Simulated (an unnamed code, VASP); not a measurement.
# Cross-check of Cu3N between VASP and the unnamed code, part 2 of 2

Wanted: the spread between two codes on one cell, functional and k mesh. The cell is taken from a series of runs on this material, whose earlier steps may have relaxed, scaled, displaced or heated it; both programs get it as it stands.

VASP 6.6.1 and the unnamed code.

So far: The starting structure; VASP: zone-centre phonons, LDA.

### 3. The unnamed code: zone-centre phonons, LDA

Level of this step: the unnamed code beside VASP: Kohn-Sham DFT, plane waves, LDA (unnamed code).

The unnamed code runs on its PAW soft_1 files.

The same cell, functional (in two slightly different forms), mesh and smearing now go to the unnamed code, which takes its cutoff from its data sets.

The input, input.yaml:

```yaml
crystal:
  lattice:
    - [3.719437093, 0.0, 0.0]
    - [0.0, 3.719437093, 0.0]
    - [0.0, 0.0, 3.719437093]
  atoms:
    - { symbol: Cu, position: [0.5, 0.0, 0.0] }
    - { symbol: Cu, position: [0.0, 0.5, 0.0] }
    - { symbol: Cu, position: [0.0, 0.0, 0.5] }
    - { symbol: "N", position: [0.0, 0.0, 0.0] }
kpoints:
  mp_grid: { grid: [12, 12, 12] }
hamiltonian:
  xc: lda
  pseudopotentials: { kind: paw, paw: { folder: soft_1 }, xc_functional: pbe }
scf:
  occupations: { method: methfessel_paxton, width: 0.2 }
output:
  eigenvalues: true
phonons:
  method: dfpt
```

Launch:

```console
> dft run input.yaml --threads 4 --pin off --max-ram 16384MiB --backend cpu --events-out ev --progress --plain --runs-dir out
```

Numbers of over 12 decimals in the logs are rounded to 6 here.

The program printed:

```text
zone centre: on kpoints.mp_grid the ground state, and the responses unless they are solved on pairs of k-points, stand on 343 of the mesh's 1728 k-points, reduced under 8 symmetry operations, with k and −k counted as one. Each operation leaves every solved displacement unchanged or reverses it
Engine: dft, aarch64-unknown-linux-gnu
Pseudopotentials: kind: paw
Pseudopotential: Cu, paw, valence charge 19, recommended cutoff 420 eV (normal), soft_1/Cu.paw
Pseudopotential: N, paw, valence charge 5, recommended cutoff 420 eV (normal), soft_1/N.paw
Functional definition: SPW92
  exchange = slater_x
  correlation = pw_c
Crystal: 4 atoms, lattice volume = 51.455 Å³
Basis set: ecut = 420 eV, 1021 PW (Γ), exchange–correlation on 50×50×50 points (8 copies of the dense FFT grid, shifted against one another)
Bands: 38, of which v1, the nominal top of the filled ones, is band 31 counted from 1 (30 counted from 0)
Symmetry: 48 space group operations
k-points: 343 of 1728 (irreducible under 8 space group operations)
Non-local potential: Cu, projectors of the file, l = 0: 3, l = 1: 2, l = 2: 3, l = 3: 1
Non-local potential: N, projectors of the file, l = 0: 2, l = 1: 2, l = 2: 1
PAW form: soft (Blöchl's): semilocal exchange-correlation on the pseudo side does not see the compensation charge
PAW frozen core: Cu, regenerated for the run's functional, and the local potential with it (the file was generated under x = pbe(κ = 0.804, μ = 0.219515), c = pbe(β = 0.066725))
PAW frozen core: N, regenerated for the run's functional, and the local potential with it (the file was generated under x = pbe(κ = 0.804, μ = 0.219515), c = pbe(β = 0.066725))
PAW one-centre angular grid: Cu, 590 points (default); XC on 64 Gauss nodes
PAW one-centre angular grid: N, 110 points (default); XC on 64 Gauss nodes
Initial density: superposition of atomic densities (chi_scale 0.1, normalization cell, long waves kept (reshape's long-wave potential 0.01 eV rms))
Initial wavefunctions: pseudopotential atomic-orbital guess
Functional: x = slater, c = lda
SCF iter   1: F=—  HF=-20042.025145 eV  |F-HF|=—  |Δ(HF+E_count)|=         —  Δρ=2.02e-1  dr2=1.24e1  ethr=3.10e-3  ⟨swp⟩=4.6  Hψ=41497  notcnv=0
preconditioner: auto → Resta (q_TF=auto, 2.814 Å⁻¹)  ε∞=12.3  [insulator: Δε(μ)=0.160 eV  Ē_g=9.480 eV  σ=0.200 eV  W_gap=0.56  n_scr=18 (ndim 8)  ℏωp=31.9 eV  f_vac=0.119  D(μ)=0.60/eV (n_scr^D=0)  ε∞_Penn≈12.3]
SCF iter   2: F=—  HF=-20041.334618 eV  |F-HF|=—  |Δ(HF+E_count)|=   6.91e-1  S|Δr|=    0.00e0  Δρ=1.01e-1  dr2=2.36e0  ethr=3.10e-3  ⟨swp⟩=3.1  Hψ=28930  notcnv=0  defer=532
SCF iter   3: F=—  HF=-20040.061141 eV  |F-HF|=—  |Δ(HF+E_count)|=    1.27e0  S|Δr|=    0.00e0  Δρ=3.95e-2  dr2=5.13e-1  ethr=3.10e-3  ⟨swp⟩=2.1  Hψ=26935  notcnv=0  defer=627
SCF iter   4: F=—  HF=-20039.930814 eV  |F-HF|=—  |Δ(HF+E_count)|=   1.30e-1  S|Δr|=    0.00e0  Δρ=9.19e-3  dr2=2.80e-2  ethr=8.28e-4  ⟨swp⟩=1.0  Hψ=15803  notcnv=0  defer=597
SCF iter   5: F=—  HF=-20039.933839 eV  |F-HF|=—  |Δ(HF+E_count)|=   3.02e-3  S|Δr|=    0.00e0  Δρ=4.75e-3  dr2=3.88e-3  ethr=4.51e-5  ⟨swp⟩=2.0  Hψ=18630  notcnv=0  defer=594
SCF iter   6: F=—  HF=-20039.936142 eV  |F-HF|=—  |Δ(HF+E_count)|=   2.30e-3  S|Δr|=    0.00e0  Δρ=8.50e-4  dr2=3.01e-4  ethr=6.26e-6  ⟨swp⟩=2.0  Hψ=18960  notcnv=0  defer=594
SCF iter   7: F=—  HF=-20039.936037 eV  |F-HF|=—  |Δ(HF+E_count)|=   1.04e-4  S|Δr|=    0.00e0  Δρ=1.79e-4  dr2=3.10e-5  ethr=4.86e-7  ⟨swp⟩=2.2  Hψ=17892  notcnv=0  defer=594
SCF iter   8: F=—  HF=-20039.936026 eV  |F-HF|=—  |Δ(HF+E_count)|=   1.17e-5  S|Δr|=    0.00e0  Δρ=5.77e-5  dr2=3.29e-6  ethr=4.99e-8  ⟨swp⟩=2.5  Hψ=18479  notcnv=0  defer=594
SCF iter   9: F=—  HF=-20039.936025 eV  |F-HF|=—  |Δ(HF+E_count)|=   5.73e-7  S|Δr|=    0.00e0  Δρ=2.32e-5  dr2=3.84e-7  ethr=5.30e-9  ⟨swp⟩=1.1  Hψ=12480  notcnv=0  defer=594
SCF iter  10: F=—  HF=-20039.936025 eV  |F-HF|=—  |Δ(HF+E_count)|=   3.41e-8  S|Δr|=    0.00e0  Δρ=3.68e-6  dr2=6.24e-9  ethr=6.20e-10  ⟨swp⟩=1.7  Hψ=12871  notcnv=0  defer=594
SCF iter  11: F=—  HF=-20039.936025 eV  |F-HF|=—  |Δ(HF+E_count)|=   3.40e-9  S|Δr|=    0.00e0  Δρ=1.04e-6  dr2=3.48e-10  ethr=1.01e-11  ⟨swp⟩=2.1  Hψ=17538  notcnv=0  defer=594
SCF iter  12: F=—  HF=-20039.936025 eV  |F-HF|=—  |Δ(HF+E_count)|=  8.73e-11  S|Δr|=    0.00e0  Δρ=3.69e-7  dr2=6.04e-11  ethr=1.00e-12  ⟨swp⟩=2.0  Hψ=14460  notcnv=0  defer=594
SCF iter  13: F=—  HF=-20039.936025 eV  |F-HF|=—  |Δ(HF+E_count)|=  3.64e-12  S|Δr|=    0.00e0  Δρ=1.30e-7  dr2=7.04e-12  ethr=1.00e-12  ⟨swp⟩=9.2  Hψ=62332  notcnv=0
SCF iter  14: F=-20039.936025 eV  HF=-20039.936025 eV  |F-HF|=3.64e-12  |Δ(HF+E_count)|=    0.00e0  S|Δr|=    0.00e0  Δρ=3.06e-8  dr2=3.72e-13  ethr=1.00e-12  ⟨swp⟩=4.7  Hψ=43596  notcnv=0
SCF 1 converged in 14 iterations: F = -20039.936025 eV  dr2 = 3.72e-13
  greatest PAW one-centre occupation: 1.000 electrons in one spin orbital (limit 2), on the Cu atom at site 2 (counted from 0), in its partial waves of l = 0
DFPT response loops at Γ: preconditioner auto → Kerker (q_TF=auto, 2.814 Å⁻¹) (partly filled bands, converged f_vac=0.113); β = 1.00, the filter's whole step (`scf.mixing.beta` (0.50) is not read by the response loops under this deck's `scf.mixing.preconditioner`; to damp them name `kerker` or `kerker_dos`, under which they read `scf.mixing.beta`, and type it under 1.00, their step now; both keys bind the ground state too); Broyden in place of MSR1
SCF converged after 14 iterations
Stability not checked: this state was not tested for a lower state beside it, because cold or Methfessel-Paxton smearing, or corrected tetrahedra, fill the levels in a way that the test cannot read (fill_not_monotonic; see scf.lower_state_search)
Free energy (F): -20039.936025 eV
Harris-Foulkes:  -20039.936025 eV  (|F-HF|=3.64e-12)
Internal energy: -20039.936734 eV  (E = F + TS)
E sigma→0 (E₀):  -20039.936202 eV
Entropy (-TS):   0.000709 eV (0.177 meV/atom)
Fermi energy:    11.790175 eV
Step filling:    the computed levels leave a gap of 0.0271 eV = 0.1 smearing widths at the electron count; against every level under it full and every level over it empty, smearing changes F+E_penalty+E_count by -0.083 meV and its σ→0 estimate by -0.260 meV
--- Per-component energies (eV) ---
  E_band       = -1360.481373
  E_kinetic    = 916.514111
  E_local      = -16445.429286  (includes V_loc(G=0)·N_el)
  E_nonlocal   = 2724.541648
  E_hartree    = 7019.316508
  E_xc         = -263.549549
  E_vxc        = -340.308821  (∫ρ·V_xc dr)
  E_paw        = -5359.123302  (= ΣΔE_a)
  E_vpaw       = -2254.435850  (= ΣTr[D̂ρ^β])
  E_aug_tail   = 0.003804  (compensation charges beyond the density's cutoff)
  E_ewald      = -8633.639696
  E_core_change = 1.429027  (= ΣΔE_core)
  E_smearing   = 0.000709  (= −TS)
  E_closure    = -0.000000  (closes the sum)
  Σ components = -20039.936025   (vs F -20039.936025, Δ=0.00e0)
--- Band table (eV; the first three rows and the last of 343) ---
  k-point 0: bands = [... 27 lower, 9.7818, 9.7818, 9.7818, 9.8398, 13.0646, 17.3101, 17.3101, 18.4572, ... 3 higher]
  k-point 1: bands = [... 27 lower, 9.7818, 9.8030, 9.8030, 9.8200, 13.1453, 16.8346, 17.3525, 18.4946, ... 3 higher]
  k-point 2: bands = [... 27 lower, 9.7618, 9.7819, 9.8673, 9.8673, 13.3476, 16.1398, 17.4825, 18.6002, ... 3 higher]
  k-point 342: bands = [... 27 lower, 9.7400, 11.7946, 11.7946, 11.7946, 12.3245, 12.3245, 12.3245, 18.0086, ... 3 higher]
--- Phonons (Γ-DFPT): 3 representative perturbations + reference, on 343 of 1728 k-points (Σ response iterations 12) ---
  k mesh reduced under 8 symmetry operations, with k and −k counted as one. Each operation leaves every solved displacement unchanged or reverses it
  ASR residual: 1.080e-5 → 0.000e0 eV/Å²; symmetrization residual: 3.468e-6 eV/Å²
  ASR residual per site (eV/Å²): 8.55e-6 8.55e-6 8.55e-6 1.08e-5
  Γ frequencies (cm⁻¹): 0.00 0.00 0.00 93.07 93.07 93.07 154.84 154.84 154.84 701.33 701.33 701.33
  non-analytic LO–TO correction: not included (Born effective charges unavailable; polar crystals: no LO–TO splitting at Γ)
```

Elapsed: 98 s, on 4 threads of Arm Neoverse V1, shared host; peak memory 2 GiB.

### 4. Side by side

Known differences besides the potentials themselves: the data sets hold 62 valence electrons in the unnamed code (on its PAW soft_1 files) and 38 in VASP; the cutoff is 420 eV in the unnamed code and 600 eV in VASP; VASP's log shows a relativistic correction to its local exchange, the unnamed code's none. Total energies have different zeros and are not compared.

Both answers:

| quantity | unnamed code | VASP | difference |
| --- | --- | --- | --- |
| optical mode 1 to 3 (cm⁻¹) | 93.1 | 94.8 | -1.81 % |
| optical mode 4 to 6 (cm⁻¹) | 154.8 | 156.8 | -1.28 % |
| optical mode 7 to 9 (cm⁻¹) | 701.3 | 717.4 | -2.24 % |

Modes are paired by rising frequency, not by their patterns, so a pair may set unlike modes beside each other; they are those without the splitting of longitudinal modes.

### 5. Summary of results

* r.m.s. difference of the optical zone-centre modes, each program's sorted by frequency (zone-centre phonons, LDA): 9.4 cm⁻¹
* difference in optical mode 7 to 9 (zone-centre phonons, LDA): -2.2 %

The r.m.s. difference of the optical zone-centre modes, each program's sorted by frequency is 9.4 cm⁻¹ (zone-centre phonons, LDA). The data sets hold unlike numbers of valence electrons (62 in the unnamed code and 38 in VASP), so part of the differences may come from the potentials. Among the rows given in per cent, the largest difference of the zone-centre phonons, LDA pair is in optical mode 7 to 9, -2.2 %. Such differences can come from data sets, numerical settings and the points named under the comparisons, not from the functional's error against experiment.

[Lines on the potential files, build, host, timing and source positions are cut from VASP's logs without a mark.]

[Logs are printed without paths, hosts, clocks, repeated set-up lines and the standing remarks that a program may print on its own settings, such as how far it seeks lower states.]

[Hosts, paths, dates, database ids (printed as entryN), source tags and the programs' standing remarks are cut or masked in the printed files.]

[VASP runs that did not converge can be left out without a line of their own.]
